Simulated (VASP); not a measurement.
# Na7Fe4O12 (a cell with a defect) in VASP: notebook

Na7Fe4O12 (a cell with a defect) is run at these levels: PBEsol; tasks: single point.

Program: VASP 6.6.1. These are calculated values, not measurements. Logs are shortened: lines on timing, memory, paths and dates and some standing lists are left out, and cuts for length are marked.

## Step 1: The cell of the first run

The cell holds a defect, 23 atoms: a = 7.186 Å, b = 7.186 Å, c = 5.349 Å, α = 83.28°, β = 83.28°, γ = 80.50°.

## Step 2: Single point, PBEsol, collinear spin, ferromagnetic start

INCAR reads:

```
ALGO     = Normal         # electronic algorithm
EDIFF    = 1E-7           # SCF threshold, eV
ENCUT    = 520            # plane-wave cutoff, eV
GGA      = PS             # functional
ISIF     = 2              # what is computed and relaxed
ISMEAR   = -1             # smearing method
ISPIN    = 2              # spin polarisation
LASPH    = True           # aspherical terms in the spheres
LCHARG   = False          # write CHGCAR
LMAXMIX  = 4              # l up to which the mixer works
LORBIT   = 11             # projections on sites
LREAL    = Auto         
LWAVE    = False          # write WAVECAR
MAGMOM   = 0 0 0 0 0 0 0 2.5 2.5 2.5 2.5 0 0 0 0 0 0 0 0 0 0 0 0 # initial moments
NBANDS   = 98             # bands
NELECT   = 154.0        
NELM     = 150            # most SCF steps
PREC     = Accurate       # precision mode
SIGMA    = 0.05           # smearing width, eV
```

KPOINTS reads:

```
k-points
0
Gamma
  1 1 2
```

POSCAR reads:

```
Na7Fe4O12
1.0
    0.8406060000      4.6435180000      5.4198820000
    0.8406060000     -4.6435180000      5.4198820000
    5.3487960000      0.0000000000      0.0000000000
Na Fe O
7 4 12
Direct
    0.2624104083      0.2554975461      0.7129723149
    0.6801385013      0.3088682704      0.4354690240
    0.2938058670      0.6744439953      0.5154960773
    0.4899488790      0.5116780937     -0.0483424014
    0.7476294217      0.7504290232      0.2391796365
    0.1368588676      0.8318707099      0.1043562149
    0.8477133899      0.1536921758     -0.1427587679
    0.4413570387      0.0706467281      0.3098466574
    0.0933871779      0.4090960865      0.2625094606
    0.9147691499      0.5949685160      0.7319227467
    0.5811665414      0.9187554126      0.7733621933
    0.1145069088      0.1849276545      0.1375624551
    0.3929500030      0.3512359405      0.3260982155
    0.1514362235      0.5402578023      0.9376797791
    0.5313663953      0.1414895820      0.9406777204
    0.3585850873      0.9609085843      0.6084221015
    0.9604102728      0.3587328377      0.6097672049
    0.6593326009      0.6553270172      0.6261575946
    0.8282185773      0.8579804949      0.8289848674
    0.6473581626      0.0297229989      0.4688983302
    0.0423170428      0.6395797217      0.4135871864
    0.8127637494      0.4784267230      0.0303465568
    0.4533720632      0.8435934427      0.0646992359
```

Potentials or basis: VASP PAW PBE potentials, release 64 (Na_pv, Fe, O).

Run with:

```console
> cat potpaw_PBE.64/Na_pv/POTCAR potpaw_PBE.64/Fe/POTCAR potpaw_PBE.64/O/POTCAR > POTCAR
> mpirun -np 1 vasp_std > vasp.out
```

OUTCAR:

```text
EDIFF = 1E-7
   ENCUT = 520
   GGA = PS
   ISIF = 2
   ISMEAR = -1
   ISPIN = 2
   LASPH = True
   LORBIT = 11
   LREAL = Auto
   NELECT = 154.0
   NELM = 150
   PREC = Accurate

 ion  position               nearest neighbor table
   1  0.262  0.255  0.713-  16 2.23  13 2.25  17 2.28   8 2.74   9 2.85
   2  0.680  0.309  0.435-  20 2.04  13 2.17   7 2.72   8 2.80
   3  0.294  0.674  0.515-  21 2.01  16 2.30   6 2.64  10 2.95
   4  0.490  0.512  0.952-  18 2.25  13 2.29  22 2.37
   5  0.748  0.750  0.239-  18 2.16  19 2.28  22 2.32  23 2.37  11 2.94   8 2.94
   6  0.137  0.832  0.104-  21 2.15  23 2.27  14 2.35   3 2.64
   7  0.848  0.154  0.857-  17 2.07  19 2.18  15 2.28   2 2.72  11 2.86
   8  0.441  0.071  0.310-  20 1.76  16 1.78  13 2.00  15 2.04  23 2.19   1 2.74   2 2.80  11 2.82
                             5 2.94
   9  0.093  0.409  0.263-  12 1.79  21 1.89  14 1.91  17 2.01  13 2.18  22 2.44   1 2.85  10 3.03

  10  0.915  0.595  0.732-  22 1.84  17 1.86  21 1.86  18 1.95  19 2.00  14 2.09   3 2.95   9 3.03
                            11 3.06
  11  0.581  0.919  0.773-  20 1.78  23 1.79  19 1.81  16 1.88  15 1.89  18 2.10   8 2.82   7 2.86
                             5 2.94  10 3.06
  12  0.115  0.185  0.138-   9 1.79
  13  0.393  0.351  0.326-   8 2.00   2 2.17   9 2.18   1 2.25   4 2.29
  14  0.151  0.540  0.938-   9 1.91  10 2.09   6 2.35
  15  0.531  0.141  0.941-  11 1.89   8 2.04   7 2.28
  16  0.359  0.961  0.608-   8 1.78  11 1.88   1 2.23   3 2.30
  17  0.960  0.359  0.610-  10 1.86   9 2.01   7 2.07   1 2.28
  18  0.659  0.655  0.626-  10 1.95  11 2.10   5 2.16   4 2.25
  19  0.828  0.858  0.829-  11 1.81  10 2.00   7 2.18   5 2.28
  20  0.647  0.030  0.469-   8 1.76  11 1.78   2 2.04
  21  0.042  0.640  0.414-  10 1.86   9 1.89   3 2.01   6 2.15
  22  0.813  0.478  0.030-  10 1.84   5 2.32   4 2.37   9 2.44
  23  0.453  0.844  0.065-  11 1.79   8 2.19   6 2.27   5 2.37

  LATTYP: Found a base centered monoclinic cell.
 ALAT       =    10.9693644923
 B/A-ratio  =     0.8466339145
 C/A-ratio  =     0.4876122043
 COS(beta)  =    -0.1532643027

  Lattice vectors:

 A1 = (  -0.8406060000,  -4.6435180000,  -5.4198820000)
 A2 = (  -0.8406060000,   4.6435180000,  -5.4198820000)
 A3 = (   5.3487960000,   0.0000000000,   0.0000000000)

Analysis of symmetry for initial positions (statically):
=====================================================================
 Subroutine PRICEL returns:
 Original cell was already a primitive cell.

 Routine SETGRP: Setting up the symmetry group for a
 base centered monoclinic supercell.

 Subroutine GETGRP returns: Found  1 space group operations
 (whereof  1 operations were pure point group operations)
 out of a pool of  4 trial point group operations.

The static configuration has the point symmetry C_1 .

Analysis of symmetry for dynamics (positions and initial velocities):
=====================================================================
 Subroutine PRICEL returns:
 Original cell was already a primitive cell.

 Routine SETGRP: Setting up the symmetry group for a
 base centered monoclinic supercell.

 Subroutine GETGRP returns: Found  1 space group operations
 (whereof  1 operations were pure point group operations)
 out of a pool of  4 trial point group operations.

The dynamic configuration has the point symmetry C_1 .

Analysis of structural, dynamic, and magnetic symmetry:
=====================================================================
 Subroutine PRICEL returns:
 Original cell was already a primitive cell.

 Routine SETGRP: Setting up the symmetry group for a
 base centered monoclinic supercell.

 Subroutine GETGRP returns: Found  1 space group operations
 (whereof  1 operations were pure point group operations)
 out of a pool of  4 trial point group operations.

The overall configuration has the point symmetry C_1 .

 Subroutine INISYM returns: Found  1 space group operations
 (whereof  1 operations are pure point group operations),
 and found     1 'primitive' translations

----------------------------------------------------------------------------------------

                                     Primitive cell
[... 95 lines left out ...]
   dimension x,y,z NGX =    54 NGY =   54 NGZ =   40
   dimension x,y,z NGXF=   108 NGYF=  108 NGZF=   80
   ions per type =               7   4  12
   NGX,Y,Z   is equivalent  to a cutoff of  12.49, 12.49, 12.43 a.u.
   NGXF,Y,Z  is equivalent  to a cutoff of  24.98, 24.98, 24.86 a.u.
 SYSTEM =  unknown system
   PREC   = accura    normal or accurate (medium, high low for compatibility)
   ISTART =      0    job   : 0-new  1-cont  2-samecut
   ICHARG =      2    charge: 1-file 2-atom 10-const
   ISPIN  =      2    spin polarized calculation?
   LNONCOLLINEAR =      F non collinear calculations
   LSORBIT =      F    spin-orbit coupling
   LASPH  =      T    aspherical Exc in radial PAW
   ENCUT  =  520.0 eV  38.22 Ry    6.18 a.u.  13.36 13.36  9.95*2*pi/ulx,y,z
   NELM   =    150;   NELMIN=  2; NELMDL= -5     # of ELM steps
   EDIFF  = 0.1E-06   stopping-criterion for ELM
   LREAL  =      T    real-space projection
   EDIFFG = 0.1E-05   stopping-criterion for IOM
   NSW    =      0    number of steps for IOM
   IBRION =     -1    ionic relax: 0-MD 1-quasi-New 2-CG
   NFREE  =      0    steps in history (QN), initial steepest desc. (CG)
   ISIF   =      2    stress and relaxation
   ISYM   =      2    0-nonsym 1-usesym 2-fastsym
   POTIM  = 0.5000    time-step for ionic-motion
   TEBEG  =    0.0;   TEEND  =   0.0 temperature during run
   PSTRESS=    0.0 pullay stress
   NELECT =     154.0000    total number of electrons
   NUPDOWN=      -1.0000    fix difference up-down
   EMIN   =  10.00;   EMAX   =-10.00  energy-range for DOS
   EFERMI =   0.00;   METHOD = LEGACY
   ISMEAR =    -1;   SIGMA  =   0.05  broadening in eV -4-tet -1-fermi 0-gaus
   EFERMI_NEDOS =   21; number of points for ismear=-14 and -15
   IALGO  =     38    algorithm
   IMIX   =      4    mixing-type and parameters
     AMIX     =   0.40;   BMIX     =  1.00
     AMIX_MAG =   1.60;   BMIX_MAG =  1.00
  volume/ion in A,a.u.               =      11.71        78.99
  Fermi-wavevector in a.u.,A,eV,Ry     =   1.358962  2.568066 25.126947  1.846779
  Thomas-Fermi vector in A             =   2.485751
   LORBIT       =     11    0 simple, 1 ext, 2 COOP (PROOUT), +10 PAW based schemes
   GGA     = PS    functional components
   LHFCALC =     F    Hartree Fock is set to
   AEXX    =    0.0000 exact exchange contribution
   IVDW    =     0    specifies the selected vdW correction
   LEPSILON=     F    determine dielectric tensor
   LRPA    =     F    only Hartree local field effects (RPA)
 spin polarized calculation
  energy-cutoff  :      520.00
  volume of cell :      269.23
 maximum number of plane-waves:      7274
 NGX is ok and might be reduce to    54
   NGX = 27   NGY = 27   NGZ = 19

 number of electron     153.9999997 magnetization       9.8867979

 number of electron     153.9999998 magnetization      11.9126866

 Free energy of the ion-electron system (eV)
  ---------------------------------------------------
  ext. energy  EPLUGINS =         0.00000000
  ---------------------------------------------------
  free energy    TOTEN  =      -134.62128108 eV

  energy without entropy =     -134.55176295  energy(sigma->0) =     -134.58652202

 E-fermi :   2.5449     XC(G=0): -10.2639

 val. band max:        2.5356405581   @ k =   0.0000   0.0000   0.0000
 cond. band min:       2.5751305534   @ k =   0.0000   0.0000   0.5000
 fundamental gap:      0.0394899952
 Fermi energy:         2.5448855377

 spin component 1

 k-point     1 :       0.0000    0.0000    0.0000
  band No.  band energies     occupation
      1     -20.9655      1.00000
      2     -20.7928      1.00000
      3     -20.7514      1.00000
      4     -20.7194      1.00000
      5     -20.6806      1.00000
      6     -20.6467      1.00000
[... 173 lines left out ...]
     88       4.0600      0.00000
     89       4.2645      0.00000
 Fermi energy:         2.5448855377

 spin component 2

 k-point     1 :       0.0000    0.0000    0.0000
  band No.  band energies     occupation
      1     -20.9575      1.00000
      2     -20.7831      1.00000
      3     -20.7442      1.00000
      4     -20.7145      1.00000
      5     -20.6772      1.00000
      6     -20.6420      1.00000
[... 173 lines left out ...]
     88       5.1124      0.00000
     89       5.3394      0.00000
 [bands above 89 left out]

------------------------ aborting loop because EDIFF is reached ----------------------------------------

  FORCE on cell =-STRESS in cart. coord.  units (eV):
  Direction    XX          YY          ZZ          XY          YZ          ZX
  --------------------------------------------------------------------------------------
  -------------------------------------------------------------------------------------
  Total        1.3464831      3.7485204     13.5241017      7.4045956      0.8787650     -4.5641172
  in kB        8.0128771     22.3073233     80.4814913     44.0645087      5.2295019    -27.1609135
  external PRESSURE =      36.9338972 kB  Pullay stress =       0.0000000 kB

 VOLUME and BASIS-vectors are now :
 -----------------------------------------------------------------------------
  energy-cutoff  :      520.00
  volume of cell :      269.23
      direct lattice vectors                 reciprocal lattice vectors
     0.840606000  4.643518000  5.419882000     0.000000000  0.107676981  0.092252931
     0.840606000 -4.643518000  5.419882000     0.000000000 -0.107676981  0.092252931
     5.348796000  0.000000000  0.000000000     0.186957962  0.000000000 -0.028996569

 POSITION                                       TOTAL-FORCE (eV/Angst)
 -----------------------------------------------------------------------------------
      4.24890      0.03210      2.80700         1.287234     -0.314692     -0.220341
      3.16060      1.72400      5.36030        -0.115979     -0.539967      1.805549
      3.57120     -1.76750      5.24780         0.743340      1.164043      1.326755
      5.93220     -0.10090      5.42870         0.477635      0.244680     -0.044554
      2.53860     -0.01300      8.11930        -0.096556      0.088856     -0.044428
      1.37250     -3.22730      5.25040        -0.867451     -0.522140      0.604961
[... 15 lines left out ...]
      1.24770      1.55250      6.99810        -0.163463     -0.130410      0.439286
      1.43630     -1.81200      7.02940         1.319984      0.607601     -1.251095
 -----------------------------------------------------------------------------------
    total drift:                                0.007082      0.003727      0.007906

  FREE ENERGIE OF THE ION-ELECTRON SYSTEM (eV)
  ---------------------------------------------------
  free  energy   TOTEN  =      -134.6212810837 eV

  energy  without entropy=     -134.5517629532  energy(sigma->0) =     -134.58652202

 total charge

# of ion       s       p       d       tot
------------------------------------------
    1        0.074   6.021   0.000   6.095
    2        0.073   6.018   0.000   6.091
    3        0.073   6.015   0.000   6.088
    4        0.061   6.011   0.000   6.072
    5        0.074   6.021   0.000   6.095
    6        0.064   6.004   0.000   6.069
[... 15 lines left out ...]
   22        1.567   3.358   0.000   4.925
   23        1.562   3.404   0.000   4.966
--------------------------------------------------
tot         21.078  85.837  24.517 131.432

 magnetization (x)

# of ion       s       p       d       tot
------------------------------------------
    1        0.003   0.000   0.000   0.004
    2        0.005   0.003   0.000   0.008
    3        0.003   0.003   0.000   0.007
    4        0.007   0.003   0.000   0.010
    5        0.005   0.002   0.000   0.007
    6        0.002   0.001   0.000   0.003
[... 15 lines left out ...]
   22        0.008   0.237   0.000   0.245
   23        0.009   0.184   0.000   0.193
--------------------------------------------------
tot          0.146   1.689   9.368  11.202
```

It took 11 min on 1 thread of Intel Xeon Platinum 8488C (Sapphire Rapids), shared host; peak memory 0.44 GiB.

What came out:

```yaml
Free_energy: -134.6213 eV
Largest_force: 3.590 eV/Å
Net_moment: 11.91 μB per cell
Site_moments: Na +0.00, +0.01; Fe +2.76, +2.93, +2.00, +1.83; O +0.23, +0.28, +0.06, +0.08, +0.10, +0.02, +0.09, +0.16, +0.24, +0.19 μB
Valence_electrons_inside_the_program's_atomic_spheres: Na 6.09, 6.07; Fe 7.23, 7.08, 7.27, 7.62; O 4.91, 4.95, 4.94, 5.00, 4.98, 5.04, 4.92, 4.97
```

Forces in eV/Å, atoms in the order of the input:
```
Na   1.287 -0.315 -0.220
Na  -0.116 -0.540  1.806
Na   0.743  1.164  1.327
Na   0.478  0.245 -0.045
Na  -0.097  0.089 -0.044
Na  -0.867 -0.522  0.605
Na   1.102  0.050  0.111
Fe  -3.401 -1.149  0.040
Fe  -1.166  0.270 -0.791
Fe   2.147 -0.747 -2.355
Fe   0.811  0.446 -0.976
O    1.162  0.076  0.134
O    0.391 -0.855 -0.932
O   -0.765 -0.490  0.514
O    0.150  0.207  0.625
O   -0.157 -0.783 -1.365
O   -1.874  0.623  0.422
O    0.599 -0.164  0.317
O    0.474  1.455  0.077
O   -1.558  1.518  1.560
O   -0.500 -1.056  0.002
O   -0.163 -0.130  0.439
O    1.320  0.608 -1.251
```

Caveat: the k points lie up to 0.89 Å⁻¹ apart; the cell carries a net charge on a neutralising background, which shifts energy and pressure; the cell is charged against a uniform background, so pressure and absolute levels hang on convention; the PAW data sets were made with another functional, which shifts forces and pressure a little; only a ferromagnetic start was run, and an antiferromagnetic order may lie lower in energy.

## Step 3: Single point, PBEsol, collinear spin, ferromagnetic start

INCAR reads:

```
PREC = Accurate
ENCUT = 520
EDIFF = 1E-6
ISMEAR = -1
SIGMA = 0.05
LREAL = Auto
LASPH = T
NELM = 150
ALGO = Normal
ISIF = 2
LWAVE = F
LCHARG = F
ISPIN = 2
MAGMOM = 0 0 0 0 0 0 0 2.5 2.5 2.5 2.5 0 0 0 0 0 0 0 0 0 0 0 0
LORBIT = 11
LMAXMIX = 4
GGA = PS
NBANDS = 98
NELECT = 154.0
```

KPOINTS reads:

```
Automatic mesh
0
Gamma
  1 1 2
```

POSCAR reads:

```
Na7Fe4O12
1.0
    0.8406060000      4.6435180000      5.4198820000
    0.8406060000     -4.6435180000      5.4198820000
    5.3487960000      0.0000000000      0.0000000000
Na Fe O
7 4 12
Direct
    0.2641321911      0.2584253111      0.7798829920
    0.7296863088      0.3230118865      0.4088949328
    0.3075123563      0.6778781005      0.5416499096
    0.4850395426      0.4928784268     -0.0365958456
    0.7610709359      0.7627076260      0.2244809109
    0.1523245870      0.8631218747      0.0650818636
    0.8578157014      0.1474275862     -0.1108125154
    0.4423722872      0.0695945785      0.2730778255
    0.1022788490      0.4110533601      0.2783598150
    0.8852528318      0.5926944741      0.7431258599
    0.5657090219      0.9125150427      0.7561694224
    0.1725405657      0.1865816440      0.1464291620
    0.3564752591      0.3192405590      0.3874683628
    0.1270278276      0.5763638698      0.9675681628
    0.5345103300      0.1393788801      0.9383653231
    0.3325093956      0.9638841421      0.6033963183
    0.9655576677      0.3584748482      0.5567253496
    0.6539889418      0.6598034987      0.6245177778
    0.8290094015      0.8223549640      0.8467051662
    0.6694982015      0.0343547606      0.4300289218
    0.0223015163      0.6796694860      0.3992709693
    0.7922745191      0.4572914309      0.0009735584
    0.4769020749      0.8153954327      0.1045070631
```

Potentials or basis: VASP PAW PBE potentials, release 64 (Na_pv, Fe, O).

Run with:

```console
> cat potpaw_PBE.64/Na_pv/POTCAR potpaw_PBE.64/Fe/POTCAR potpaw_PBE.64/O/POTCAR > POTCAR
> mpirun -np 1 vasp_std > vasp.out
```

Run time: 9.4 min. Hardware: 1 thread of Intel Xeon Platinum 8488C (Sapphire Rapids), shared host; peak memory 0.44 GiB.

Results (log left out):

* Free energy: -134.8583 eV
* Largest force: 3.292 eV/Å
* Net moment: 10.00 μB per cell
* Site moments: Na +0.01, +0.00; Fe +1.83, +2.84, +1.85, +1.68; O +0.14, +0.20, +0.05, +0.08, +0.09, +0.03, +0.19, +0.06 μB
* Valence electrons inside the program's atomic spheres: Na 6.12, 6.10, 6.07, 6.06, 6.13, 6.05; Fe 7.13, 7.30, 7.45, 7.14; O 4.97, 4.95, 4.93, 4.96, 4.94, 5.03, 4.99, 4.98, 4.92

Forces in eV/Å, atoms in the order of the input:
```
Na  -0.999 -0.338 -0.088
Na  -0.654 -1.173 -0.968
Na  -0.339  0.154 -0.205
Na   0.558 -0.141 -0.037
Na   1.057  0.246 -0.537
Na   0.022  0.078  0.150
Na  -0.029 -0.073  0.004
Fe   0.457 -0.966 -0.601
Fe  -1.875 -1.115  2.465
Fe  -0.826  0.598  1.057
Fe   0.135  0.774  0.701
O    0.676  0.298 -1.622
O   -0.515  0.507  1.640
O   -1.123  1.482 -0.501
O   -0.097  0.739  0.109
O    0.087  0.772  1.055
O    2.536  0.407 -0.486
O   -0.031 -1.027 -0.716
O   -0.833 -1.321  0.977
O    0.075 -0.627 -1.352
O    1.303  1.568 -0.897
O    0.907  0.545 -0.513
O   -0.493 -1.387  0.364
```

Levels at points of the mesh, in eV from the Fermi level:
Spin up:
```csv
k point,band 78,band 79,band 80,band 81,band 82,band 83,band 84,band 85,band 86,band 87
"(0.00, 0.00, 0.00)",-1.13,-1.03,-0.84,-0.74,-0.36,0.44,0.59,0.71,0.99,1.22
"(0.00, 0.00, 0.50)",-1.05,-0.93,-0.89,-0.83,-0.44,0.38,0.46,0.75,0.85,0.87
```
Spin down:
| k point | band 69 | band 70 | band 71 | band 72 | band 73 | band 74 |
| --- | --- | --- | --- | --- | --- | --- |
| (0.00, 0.00, 0.00) | -1.22 | -0.28 | -0.22 | 0.02 | 0.05 | 0.15 |
| (0.00, 0.00, 0.50) | -1.45 | -0.37 | -0.31 | -0.16 | 0.04 | 0.17 |

Caveat: the k points lie up to 0.89 Å⁻¹ apart; the cell carries a net charge on a neutralising background, which shifts energy and pressure; the cell is charged against a uniform background, so pressure and absolute levels hang on convention; the PAW data sets were made with another functional, which shifts forces and pressure a little; semilocal functionals often make such compounds metallic where correlation or magnetic order opens a gap, which also shifts bond lengths; only a ferromagnetic start was run, and an antiferromagnetic order may lie lower in energy.
